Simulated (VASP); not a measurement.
# CdPbS2 (R-3m) in VASP: single point with PBEsol

Aim: the single point of CdPbS2 with PBEsol.

Everything below comes from runs of VASP 6.6.1. Logs are shortened: lines on timing, memory, paths and dates and some standing lists are left out, and cuts for length are marked.

### 1 The cell of the first run

The structure is trigonal, space group R-3m (No. 166). The conventional cell has a = 4.079 Å, b = 4.079 Å, c = 19.868 Å, α = 90.00°, β = 90.00°, γ = 120.00°. Cd (site symmetry -3m) has 6 S at 2.78 Å within 3.7 Å. Within 3.9 Å of Pb (site symmetry -3m) lie 6 S at 2.98 Å. S (site symmetry 3m) has 3 Cd at 2.78 Å and 3 Pb at 2.98 Å within 3.7 Å.

### 2 Single point, PBEsol

File INCAR:

```
SYSTEM = CdPbS2
  PREC = Accurate
  ENCUT = 500
  EDIFF = 1E-6
  ISMEAR = 0
  SIGMA = 0.01
  LREAL = .False.
  LASPH = .True.
  NELM = 120
  ALGO = Normal
  ISIF = 2
  LWAVE = .False.
  LCHARG = .False.
  GGA = PS
  NBANDS = 27
  GGA_COMPAT = .False.
```

File KPOINTS:

```
Automatic mesh
0
Gamma
  3 3 3
  0 0 0
```

File POSCAR:

```
CdPbS2
1.0
    2.0392870000      1.1773830000      6.6225890000
   -2.0392870000      1.1773830000      6.6225890000
    0.0000000000     -2.3547660000      6.6225890000
Cd Pb S
1 1 2
Direct
    0.0000000000      0.0000000000      0.0000000000
    0.5000000000      0.5000000000      0.5000000000
    0.7412780000      0.7412780000      0.7412780000
    0.2587220000      0.2587220000      0.2587220000
```

Potentials or basis: VASP PAW PBE potentials, release 64 (Cd, Pb_d, S).

Launch:

```bash
$ cat potpaw_PBE.64/Cd/POTCAR potpaw_PBE.64/Pb_d/POTCAR potpaw_PBE.64/S/POTCAR > POTCAR
$ mpirun -np 1 vasp_std > vasp.out
```

OUTCAR:

```text
SYSTEM = CdPbS2
   PREC = Accurate
   ENCUT = 500
   EDIFF = 1E-6
   ISMEAR = 0
   LREAL = .False.
   LASPH = .True.
   NELM = 120
   ISIF = 2
   GGA = PS

 ion  position               nearest neighbor table
   1  0.000  0.000  0.000-   3 2.78   3 2.78   4 2.78   4 2.78   3 2.78   4 2.78
   2  0.500  0.500  0.500-   4 2.98   4 2.98   3 2.98   3 2.98   4 2.98   3 2.98
   3  0.741  0.741  0.741-   1 2.78   1 2.78   1 2.78   2 2.98   2 2.98   2 2.98
   4  0.259  0.259  0.259-   1 2.78   1 2.78   1 2.78   2 2.98   2 2.98   2 2.98

  LATTYP: Found a trigonal (rhomboedric) cell.
 ALAT       =     7.0287699678
 COS(alpha) =     0.8316441974

  Lattice vectors:

 A1 = (   2.0392870000,   1.1773830000,   6.6225890000)
 A2 = (  -2.0392870000,   1.1773830000,   6.6225890000)
 A3 = (   0.0000000000,  -2.3547660000,   6.6225890000)

Analysis of symmetry for initial positions (statically):
=====================================================================
 Subroutine PRICEL returns:
 Original cell was already a primitive cell.

 Routine SETGRP: Setting up the symmetry group for a
 trigonal (rhombohedral) supercell.

 Subroutine GETGRP returns: Found 12 space group operations
 (whereof 12 operations were pure point group operations)
 out of a pool of 12 trial point group operations.

The static configuration has the point symmetry D_3d.

Analysis of symmetry for dynamics (positions and initial velocities):
=====================================================================
 Subroutine PRICEL returns:
 Original cell was already a primitive cell.

 Routine SETGRP: Setting up the symmetry group for a
 trigonal (rhombohedral) supercell.

 Subroutine GETGRP returns: Found 12 space group operations
 (whereof 12 operations were pure point group operations)
 out of a pool of 12 trial point group operations.

The dynamic configuration has the point symmetry D_3d.

 Subroutine INISYM returns: Found 12 space group operations
 (whereof 12 operations are pure point group operations),
 and found     1 'primitive' translations

----------------------------------------------------------------------------------------

                                     Primitive cell

  volume of cell :      95.4059

  direct lattice vectors                    reciprocal lattice vectors
     2.039287000  1.177383000  6.622589000     0.245183733  0.141556882  0.050332783
    -2.039287000  1.177383000  6.622589000    -0.245183733  0.141556882  0.050332783
     0.000000000 -2.354766000  6.622589000     0.000000000 -0.283113764  0.050332783

  length of vectors
     7.028769968  7.028769968  7.028770019     0.287553131  0.287553131  0.287553113

  position of ions in fractional coordinates (direct lattice)
     0.000000000  0.000000000  0.000000000
     0.500000000  0.500000000  0.500000000
     0.741278000  0.741278000  0.741278000
     0.258722000  0.258722000  0.258722000

  ion indices of the primitive-cell ions
   primitive index   ion index
                 1           1
                 2           2
                 3           3
                 4           4

----------------------------------------------------------------------------------------

 KPOINTS: Automatic mesh

Automatic generation of k-mesh.
 Grid dimensions read from file:
 generate k-points for:    3    3    3

 Generating k-lattice:

  Cartesian coordinates                     Fractional coordinates (reciprocal lattice)
     0.081727911  0.047185627  0.016777594     0.333333333  0.000000000  0.000000000
    -0.081727911  0.047185627  0.016777594     0.000000000  0.333333333  0.000000000
     0.000000000 -0.094371255  0.016777594     0.000000000  0.000000000  0.333333333

  Length of vectors
     0.095851044  0.095851044  0.095851038

  Shift w.r.t. Gamma in fractional coordinates (k-lattice)
     0.000000000  0.000000000  0.000000000

 Subroutine IBZKPT returns following result:
 ===========================================

 Found      6 irreducible k-points:

 Following reciprocal coordinates:
            Coordinates               Weight
  0.000000  0.000000  0.000000      1.000000
  0.333333 -0.000000 -0.000000      6.000000
  0.333333  0.333333 -0.000000      6.000000
 -0.333333  0.333333  0.000000      6.000000
  0.333333  0.333333  0.333333      2.000000
 -0.333333  0.333333  0.333333      6.000000
   k-points           NKPTS =      6   k-points in BZ     NKDIM =      6   number of bands    NBANDS=     27
   number of dos      NEDOS =    301   number of ions     NIONS =      4
   total plane-waves  NPLWV = 157464
   dimension x,y,z NGX =    54 NGY =   54 NGZ =   54
   dimension x,y,z NGXF=   108 NGYF=  108 NGZF=  108
   ions per type =               1   1   2
   NGX,Y,Z   is equivalent  to a cutoff of  12.77, 12.77, 12.77 a.u.
   NGXF,Y,Z  is equivalent  to a cutoff of  25.54, 25.54, 25.54 a.u.
 SYSTEM =  CdPbS2
   PREC   = accura    normal or accurate (medium, high low for compatibility)
   ISTART =      0    job   : 0-new  1-cont  2-samecut
   ICHARG =      2    charge: 1-file 2-atom 10-const
   ISPIN  =      1    spin polarized calculation?
   LNONCOLLINEAR =      F non collinear calculations
   LSORBIT =      F    spin-orbit coupling
   LASPH  =      T    aspherical Exc in radial PAW
   ENCUT  =  500.0 eV  36.75 Ry    6.06 a.u.  12.82 12.82 12.82*2*pi/ulx,y,z
   NELM   =    120;   NELMIN=  2; NELMDL= -5     # of ELM steps
   EDIFF  = 0.1E-05   stopping-criterion for ELM
   LREAL  =      F    real-space projection
[... 7 lines left out ...]
   TEBEG  =    0.0;   TEEND  =   0.0 temperature during run
   PSTRESS=    0.0 pullay stress
   NELECT =      38.0000    total number of electrons
   NUPDOWN=      -1.0000    fix difference up-down
   EMIN   =  10.00;   EMAX   =-10.00  energy-range for DOS
   EFERMI =   0.00;   METHOD = LEGACY
   ISMEAR =     0;   SIGMA  =   0.01  broadening in eV -4-tet -1-fermi 0-gaus
   EFERMI_NEDOS =   21; number of points for ismear=-14 and -15
   IALGO  =     38    algorithm
   IMIX   =      4    mixing-type and parameters
     AMIX     =   0.40;   BMIX     =  1.00
     AMIX_MAG =   1.60;   BMIX_MAG =  1.00
  volume/ion in A,a.u.               =      23.85       160.96
  Fermi-wavevector in a.u.,A,eV,Ry     =   1.204512  2.276197 19.739987  1.450848
  Thomas-Fermi vector in A             =   2.340235
   LORBIT       =      0    0 simple, 1 ext, 2 COOP (PROOUT), +10 PAW based schemes
   GGA     = PS    functional components
   LHFCALC =     F    Hartree Fock is set to
   AEXX    =    0.0000 exact exchange contribution
   IVDW    =     0    specifies the selected vdW correction
   LEPSILON=     F    determine dielectric tensor
   LRPA    =     F    only Hartree local field effects (RPA)
 non-spin polarized calculation
 Gauss-broadening in eV      SIGMA  =   0.01
  energy-cutoff  :      500.00
  volume of cell :       95.41
 maximum number of plane-waves:      2439
 NGX is ok and might be reduce to    54
   NGX = 25   NGY = 25   NGZ = 25

 number of electron      38.0000000 magnetization

 Free energy of the ion-electron system (eV)
  ---------------------------------------------------
  ext. energy  EPLUGINS =         0.00000000
  ---------------------------------------------------
  free energy    TOTEN  =       -16.03615783 eV

  energy without entropy =      -16.03615783  energy(sigma->0) =      -16.03615783

 E-fermi :   3.8452     XC(G=0): -10.0955

 val. band max:        3.7986550467   @ k =   0.3333   0.3333   0.3333
 cond. band min:       5.4904179864   @ k =   0.3333   0.3333   0.3333
 fundamental gap:      1.6917629397
 Fermi energy:         3.8451503388

 k-point     1 :       0.0000    0.0000    0.0000
  band No.  band energies     occupation
      1     -12.3414      2.00000
      2     -12.3414      2.00000
      3     -12.3403      2.00000
      4     -12.3053      2.00000
      5     -12.3053      2.00000
      6      -8.9267      2.00000
      7      -7.7209      2.00000
      8      -4.1635      2.00000
      9      -3.8550      2.00000
     10      -3.8550      2.00000
     11      -3.6099      2.00000
     12      -3.6099      2.00000
     13      -3.2284      2.00000
     14       1.6253      2.00000
     15       2.5822      2.00000
     16       2.7256      2.00000
     17       2.7256      2.00000
     18       3.2413      2.00000
     19       3.2413      2.00000
     20       5.9065      0.00000
     21       7.4701      0.00000
     22       7.4701      0.00000
     23       7.5788      0.00000
     24      11.6348      0.00000
     25      11.7623      0.00000
     26      11.9108      0.00000
     27      11.9109      0.00000

 k-point     2 :       0.3333   -0.0000   -0.0000
  band No.  band energies     occupation
      1     -12.3916      2.00000
      2     -12.3389      2.00000
      3     -12.3168      2.00000
      4     -12.3036      2.00000
      5     -12.2881      2.00000
      6      -8.2020      2.00000
      7      -7.5897      2.00000
      8      -3.9770      2.00000
      9      -3.8030      2.00000
     10      -3.7057      2.00000
     11      -3.5760      2.00000
     12      -3.5586      2.00000
     13      -3.1068      2.00000
     14      -0.1131      2.00000
     15       0.3351      2.00000
     16       2.2139      2.00000
     17       2.3484      2.00000
     18       2.4675      2.00000
     19       3.3587      2.00000
     20       5.7578      0.00000
     21       7.1674      0.00000
     22       8.3351      0.00000
     23       8.7292      0.00000
     24       9.6177      0.00000
     25      11.0464      0.00000
     26      11.2232      0.00000
     27      11.4837      0.00000

 k-point     3 :       0.3333    0.3333   -0.0000
  band No.  band energies     occupation
      1     -12.3920      2.00000
      2     -12.3388      2.00000
      3     -12.3168      2.00000
      4     -12.3036      2.00000
      5     -12.2881      2.00000
      6      -8.1393      2.00000
      7      -7.6711      2.00000
      8      -3.9157      2.00000
      9      -3.7990      2.00000
     10      -3.7041      2.00000
     11      -3.5580      2.00000
     12      -3.5273      2.00000
     13      -3.2235      2.00000
     14      -0.3156      2.00000
     15       0.6739      2.00000
     16       1.7425      2.00000
     17       2.5305      2.00000
     18       3.0972      2.00000
     19       3.1128      2.00000
     20       5.5107      0.00000
     21       7.8183      0.00000
     22       7.8240      0.00000
     23       8.2188      0.00000
     24       9.3183      0.00000
     25      11.1087      0.00000
     26      11.5668      0.00000
     27      12.0248      0.00000

 k-point     4 :      -0.3333    0.3333    0.0000
  band No.  band energies     occupation
      1     -12.3658      2.00000
      2     -12.3656      2.00000
      3     -12.3059      2.00000
      4     -12.3058      2.00000
      5     -12.2994      2.00000
      6      -7.6184      2.00000
      7      -7.6183      2.00000
      8      -4.0088      2.00000
      9      -3.6822      2.00000
     10      -3.5984      2.00000
     11      -3.5401      2.00000
     12      -3.5288      2.00000
     13      -3.2904      2.00000
     14      -0.4847      2.00000
     15       0.3181      2.00000
     16       0.9472      2.00000
     17       1.3446      2.00000
     18       2.3776      2.00000
     19       3.4330      2.00000
     20       5.8802      0.00000
     21       7.0848      0.00000
     22       8.4560      0.00000
     23       8.4641      0.00000
     24      10.8107      0.00000
     25      10.8199      0.00000
     26      11.0817      0.00000
     27      12.7885      0.00000

 k-point     5 :       0.3333    0.3333    0.3333
  band No.  band energies     occupation
      1     -12.3414      2.00000
      2     -12.3414      2.00000
      3     -12.3398      2.00000
      4     -12.3053      2.00000
      5     -12.3053      2.00000
      6      -8.6952      2.00000
      7      -8.1077      2.00000
      8      -3.8559      2.00000
      9      -3.8559      2.00000
     10      -3.8462      2.00000
     11      -3.6108      2.00000
     12      -3.6108      2.00000
     13      -3.1630      2.00000
     14       0.6319      2.00000
     15       2.8244      2.00000
     16       2.8244      2.00000
     17       3.0915      2.00000
     18       3.0915      2.00000
     19       3.7987      2.00000
     20       5.4904      0.00000
     21       7.9205      0.00000
     22       7.9205      0.00000
     23       8.0732      0.00000
     24       9.8433      0.00000
     25      10.6026      0.00000
     26      10.6026      0.00000
     27      12.0004      0.00000

 k-point     6 :      -0.3333    0.3333    0.3333
  band No.  band energies     occupation
      1     -12.3923      2.00000
      2     -12.3390      2.00000
      3     -12.3168      2.00000
      4     -12.3034      2.00000
      5     -12.2881      2.00000
      6      -8.0143      2.00000
      7      -7.7955      2.00000
      8      -4.1407      2.00000
      9      -3.7979      2.00000
     10      -3.6526      2.00000
     11      -3.6356      2.00000
     12      -3.5594      2.00000
     13      -3.0016      2.00000
     14      -0.1075      2.00000
     15       1.5868      2.00000
     16       1.7145      2.00000
     17       1.7440      2.00000
     18       2.4215      2.00000
     19       3.1681      2.00000
     20       6.3677      0.00000
     21       6.6843      0.00000
     22       7.6974      0.00000
     23       8.7651      0.00000
     24       9.4079      0.00000
     25      10.8950      0.00000
     26      11.5035      0.00000
     27      12.0392      0.00000

------------------------ aborting loop because EDIFF is reached ----------------------------------------

  FORCE on cell =-STRESS in cart. coord.  units (eV):
  Direction    XX          YY          ZZ          XY          YZ          ZX
  --------------------------------------------------------------------------------------
  -------------------------------------------------------------------------------------
  Total       -2.0545766     -2.0545770     -2.5509447      0.0000000      0.0000000      0.0000000
  in kB      -34.5030716    -34.5030775    -42.8387178      0.0000000      0.0000000      0.0000000
  external PRESSURE =     -37.2816223 kB  Pullay stress =       0.0000000 kB

 VOLUME and BASIS-vectors are now :
 -----------------------------------------------------------------------------
  energy-cutoff  :      500.00
  volume of cell :       95.41
      direct lattice vectors                 reciprocal lattice vectors
     2.039287000  1.177383000  6.622589000     0.245183733  0.141556882  0.050332783
    -2.039287000  1.177383000  6.622589000    -0.245183733  0.141556882  0.050332783
     0.000000000 -2.354766000  6.622589000     0.000000000 -0.283113764  0.050332783

 POSITION                                       TOTAL-FORCE (eV/Angst)
 -----------------------------------------------------------------------------------
      0.00000      0.00000      0.00000         0.000000      0.000000      0.000000
      0.00000      0.00000      9.93388        -0.000000     -0.000000      0.000000
      0.00000      0.00000     14.72754         0.000000      0.000000      0.127006
      0.00000      0.00000      5.14023         0.000000      0.000000     -0.127006
 -----------------------------------------------------------------------------------
    total drift:                                0.000000     -0.000000      0.000000

  FREE ENERGIE OF THE ION-ELECTRON SYSTEM (eV)
  ---------------------------------------------------
  free  energy   TOTEN  =       -16.0361578279 eV

  energy  without entropy=      -16.0361578279  energy(sigma->0) =      -16.03615783
```

Wall time 99 s (1 thread of Intel Xeon 8259CL, shared host); peak memory 0.39 GiB.

What came out:

```
Free energy            : -16.0362 eV
Pressure               : -3.7 GPa
Largest force          : 0.127 eV/Å
Band gap on the k mesh : 1.69 eV, direct
```

Forces on the atoms (eV/Å):
```
Cd   0.000  0.000  0.000
Pb   0.000  0.000  0.000
S    0.000  0.000  0.127
S    0.000  0.000 -0.127
```

Levels at points of the mesh, in eV from the valence-band top:
```csv
k point,band 15,band 16,band 17,band 18,band 19,band 20,band 21,band 22,band 23,band 24
"(0.00, 0.00, 0.00)",-1.22,-1.07,-1.07,-0.56,-0.56,2.11,3.67,3.67,3.78,7.84
```

Caveat: the k points lie up to 0.60 Å⁻¹ apart; the PAW data sets were made with another functional, which shifts forces and pressure a little; spin-orbit coupling is left out, which moves the levels of the heavy elements. A k mesh can miss the band edges.
